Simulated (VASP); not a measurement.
# Bi2Pd (Urvantsevite): input slips in a relaxation and what they do, part 2 of 2

Some relaxations of Bi2Pd (Urvantsevite) get a fault in the input on purpose. Which of them show, and how? The starting structure is a measured crystal structure from the Crystallography Open Database.

VASP 6.6.1.

Results so far: reference 24.10 Å³ an atom; the cell held fixed (ISIF = 2) 24.46 Å³ an atom.

## (5) Relaxation with a k mesh far too coarse

Level of this step: PBEsol; plane waves and PAW (Bi_d, Pd) (VASP).

A slip made on purpose: a k mesh far too coarse. Against step 2 the input has a 2×2×2 mesh (also changed: NELM, NCORE and KPAR).

File INCAR:

```
SYSTEM = Bi2Pd
PREC = Accurate
ENCUT = 450
EDIFF = 1E-06
NELM = 60
ISMEAR = 1
SIGMA = 0.1
LREAL = .FALSE.
ALGO = Normal
GGA = PS
NBANDS = 26
LORBIT = 11
LWAVE = .FALSE.
LCHARG = .FALSE.
NCORE = 2
IBRION = 2
NSW = 50
ISIF = 3
EDIFFG = -0.01
```

File POSCAR:

```
Bi2Pd
1.0
   -1.6810000000      1.6810000000      6.4915000000
    1.6810000000     -1.6810000000      6.4915000000
    1.6810000000      1.6810000000     -6.4915000000
Bi Pd
2 1
Direct
    0.6370000000      0.6370000000      0.0000000000
    0.3630000000      0.3630000000      0.0000000000
    0.0000000000      0.0000000000      0.0000000000
```

File KPOINTS:

```
Automatic mesh
0
Gamma
2 2 2
0 0 0
```

PAW data sets: Bi_d and Pd (PBE family, release 64).

On the command line:

```bash
> mpirun -np 2 vasp_std
```

What it wrote:

```text
[banner, memory and clock lines left out]
running    2 mpi-ranks, on    1 nodes
[...]
[... a notice as in an earlier step ...]

 LDA part: xc-table for (Slater+PW92), standard interpolation
 POSCAR, INCAR and KPOINTS ok, starting setup
[...]
entering main loop
       N       E                     dE             d eps       ncg     rms          rms(c)
DAV:   1     0.391579303269E+03    0.39158E+03   -0.19101E+04   208   0.170E+03
DAV:   2     0.166559631331E+02   -0.37492E+03   -0.36890E+03   216   0.461E+02
DAV:   3    -0.152929994460E+02   -0.31949E+02   -0.31660E+02   238   0.151E+02
DAV:   4    -0.164922513760E+02   -0.11993E+01   -0.11867E+01   270   0.295E+01
[...]
DAV:  12    -0.163185885452E+02   -0.50136E-06   -0.13556E-05   216   0.245E-02    0.759E-03
DAV:  13    -0.163185872969E+02    0.12484E-05   -0.34621E-06   200   0.133E-02    0.268E-03
DAV:  14    -0.163185872102E+02    0.86629E-07   -0.46400E-07   110   0.609E-03
   1 F= -.16318587E+02 E0= -.16316713E+02  d E =-.163186E+02
[...]
5 F= -.17565975E+02 E0= -.17566944E+02  d E =-.299564E+00
   6 F= -.17689593E+02 E0= -.17690330E+02  d E =-.123618E+00
   7 F= -.17691490E+02 E0= -.17692438E+02  d E =-.125515E+00
   8 F= -.17691466E+02 E0= -.17692383E+02  d E =-.125491E+00
   9 F= -.17695029E+02 E0= -.17695791E+02  d E =-.356266E-02
  10 F= -.17704044E+02 E0= -.17704607E+02  d E =-.125781E-01
  11 F= -.17715360E+02 E0= -.17715848E+02  d E =-.238939E-01
  12 F= -.17715477E+02 E0= -.17715960E+02  d E =-.240109E-01
  13 F= -.17718846E+02 E0= -.17719329E+02  d E =-.273800E-01
  14 F= -.17723442E+02 E0= -.17723974E+02  d E =-.459633E-02
  15 F= -.17723445E+02 E0= -.17723982E+02  d E =-.459923E-02
  16 F= -.17723225E+02 E0= -.17723775E+02  d E =0.220630E-03
  17 F= -.17723494E+02 E0= -.17724034E+02  d E =-.483935E-04
  18 F= -.17723491E+02 E0= -.17724031E+02  d E =-.459128E-04
  19 F= -.17723493E+02 E0= -.17724033E+02  d E =-.471391E-04
  20 F= -.17723493E+02 E0= -.17724033E+02  d E =-.477491E-04
  21 F= -.17723493E+02 E0= -.17724033E+02  d E =-.479735E-04
  22 F= -.17723516E+02 E0= -.17724044E+02  d E =-.224630E-04
 trial-energy change:   -0.000022  1 .order   -0.000020   -0.000026   -0.000013
 step:   2.9090(harm=  2.9090)  dis= 0.00173  next Energy=   -17.723520 (dE=-0.269E-04)
 reached required accuracy - stopping structural energy minimisation
```

Run time: 74 s. Hardware: 2 MPI ranks of Intel Xeon 6975P-C (Granite Rapids), shared host; peak memory 0.44 GiB.

OUTCAR, selected parts (step 5):

```text
  Total        0.0103662      0.0103662      0.0120857      0.0000000     -0.0000000     -0.0000000
  in kB        0.2232129      0.2232129      0.2602369      0.0000000     -0.0000000     -0.0000000
  external PRESSURE =       0.2355542 kB  Pullay stress =       0.0000000 kB

 POSITION                                       TOTAL-FORCE (eV/Angst)
 -----------------------------------------------------------------------------------
      0.00000      0.00000     10.19445        -0.000000     -0.000000     -0.008044
      1.51763      1.51763     -2.11805        -0.000000     -0.000000      0.008044
      0.00000      0.00000     -0.00000         0.000000      0.000000     -0.000000
 -----------------------------------------------------------------------------------
    total drift:                                0.000000      0.000000      0.000000

  FREE ENERGIE OF THE ION-ELECTRON SYSTEM (eV)
  ---------------------------------------------------
  free  energy   TOTEN  =       -17.7235158128 eV

  energy  without entropy=      -17.7251018270  energy(sigma->0) =      -17.72404448

[... 1 part as in an earlier step ...]

[... 3 further parts left out ...]
[key lines of the parts left out:]
E-fermi :   8.1662
```

With a k mesh far too coarse the cell ends at 24.802 Å³ an atom, +2.91 % from the reference, a by -9.7 % and c by +26.3 %.

## (6) Relaxation with a cutoff far too low

A slip made on purpose: a cutoff far too low. Against step 2 the input has PREC = Normal and ENCUT = 140 (also changed: NELM).

INCAR, as its differences from that of step 5:

```diff
@@ -1,4 +1,4 @@
 SYSTEM = Bi2Pd
-PREC = Accurate
-ENCUT = 450
+PREC = Normal
+ENCUT = 140
 EDIFF = 1E-06
@@ -14,3 +14,3 @@
 LCHARG = .FALSE.
-NCORE = 2
+KPAR = 2
 IBRION = 2
```

POSCAR is that of step 5.

File KPOINTS:

```
Automatic mesh
0
Gamma
12 12 12
0 0 0
```

On the command line:

```bash
> mpirun -np 2 vasp_std
```

What it wrote:

```text
[... set-up lines as in an earlier step ...]
 entering main loop
       N       E                     dE             d eps       ncg     rms          rms(c)
DAV:   1     0.162574571194E+03    0.16257E+03   -0.11680E+04 11080   0.562E+02
DAV:   2     0.830775082231E+01   -0.15427E+03   -0.15182E+03  9916   0.208E+02
DAV:   3     0.475506084060E+01   -0.35527E+01   -0.35345E+01  9574   0.324E+01
DAV:   4     0.473149605130E+01   -0.23565E-01   -0.23537E-01  9454   0.243E+00
[...]
DAV:  12     0.973757434212E+01   -0.18269E-05   -0.11132E-05  7616   0.166E-02    0.854E-03
DAV:  13     0.973757165810E+01   -0.26840E-05   -0.36690E-06  7586   0.118E-02    0.427E-03
DAV:  14     0.973757107774E+01   -0.58036E-06   -0.25745E-07  4502   0.292E-03
   1 F= 0.97375711E+01 E0= 0.97374291E+01  d E =0.973757E+01
[...]
-----------------------------------------------------------------------------
|                                                                             |
|     EEEEEEE  RRRRRR   RRRRRR   OOOOOOO  RRRRRR      ###     ###     ###     |
[...]
|     E        R   R    R   R    O     O  R   R                               |
|     E        R    R   R    R   O     O  R    R      ###     ###     ###     |
|     EEEEEEE  R     R  R     R  OOOOOOO  R     R     ###     ###     ###     |
|                                                                             |
|     Orbital orthonormalization failed in the inversion of matrix            |
|     LAPACK: Routine ZPOTRF failed! kpoint: 1 spin: 1                        |
|                                                                             |
|     Possible solutions for this issue are:                                  |
|     - Please check whether the atoms are too close to each other.           |
|     - Decreasing POTIM might help during relaxations or MDs.                |
|     - Deleting CHGCAR or WAVECAR if incompatible with the structure.        |
|     - Try calculating without symmetrizing (ISYM = 0 or ISYM = -1).         |
|     - As last resort: using a different PAW for some of the atoms.          |
|                                                                             |
|       ---->  I REFUSE TO CONTINUE WITH THIS SICK JOB ... BYE!!! <----       |
|                                                                             |
 -----------------------------------------------------------------------------

1
1
```

It took 15 s on 2 MPI ranks.

VASP stopped with this message: “Orbital orthonormalization failed in the inversion of matrix LAPACK: Routine ZPOTRF failed! kpoint: 1 spin: 1”.

## (7) All runs side by side

| run | ended | volume (Å³/atom) | change (%) | pressure left (GPa) | core minutes |
| --- | --- | --- | --- | --- | --- |
| reference | converged | 24.102 | - | -0.03 | 18.3 |
| the cell held fixed (ISIF = 2) | converged | 24.458 | 1.48 | -0.78 | 8.1 |
| too few electronic steps | cut off by time | - | - | - | 13.6 |
| a k mesh far too coarse | converged | 24.802 | 2.91 | 0.02 | 2.47 |
| a cutoff far too low | stopped by VASP | - | - | - | 0.5 |

Core minutes are wall time times ranks, summed over the relaxations behind a row (those for a bulk modulus apart), on shared hosts.

## (8) Results

- volume of the reference: 24.10 Å³/atom
- volume against the reference, the cell held fixed (ISIF = 2): +1.48 %
- volume against the reference, a k mesh far too coarse: +2.91 %
- run with too few electronic steps: cut off by time
- run with a cutoff far too low: stopped by VASP

In words: VASP stopped by itself in the run with a cutoff far too low. The run with too few electronic steps was cut off by time, so it gives no result to compare. Finished, but with signs in the output that stand out against the reference: the cell held fixed (ISIF = 2), with the volume kept at the input's, +1.5 % from the reference, a by +0.0 % and c by +1.5 % (signs: a stress of up to 1.0 GPa); a k mesh far too coarse, with the volume changed by +2.9 %, a by -9.7 % and c by +26.3 % (signs: -4.7 GPa at the first ionic step (reference: -1.2 GPa)). Further runs on this material are not shown.

[Lines on the potential files, build, host, timing and source positions are cut from VASP's logs without a mark.]

[Logs are printed without paths, hosts, clocks, repeated set-up lines and the standing remarks that a program may print on its own settings, such as how far it seeks lower states.]

[Hosts, paths, dates, database ids (printed as entryN), source tags and the programs' standing remarks are cut or masked in the printed files.]
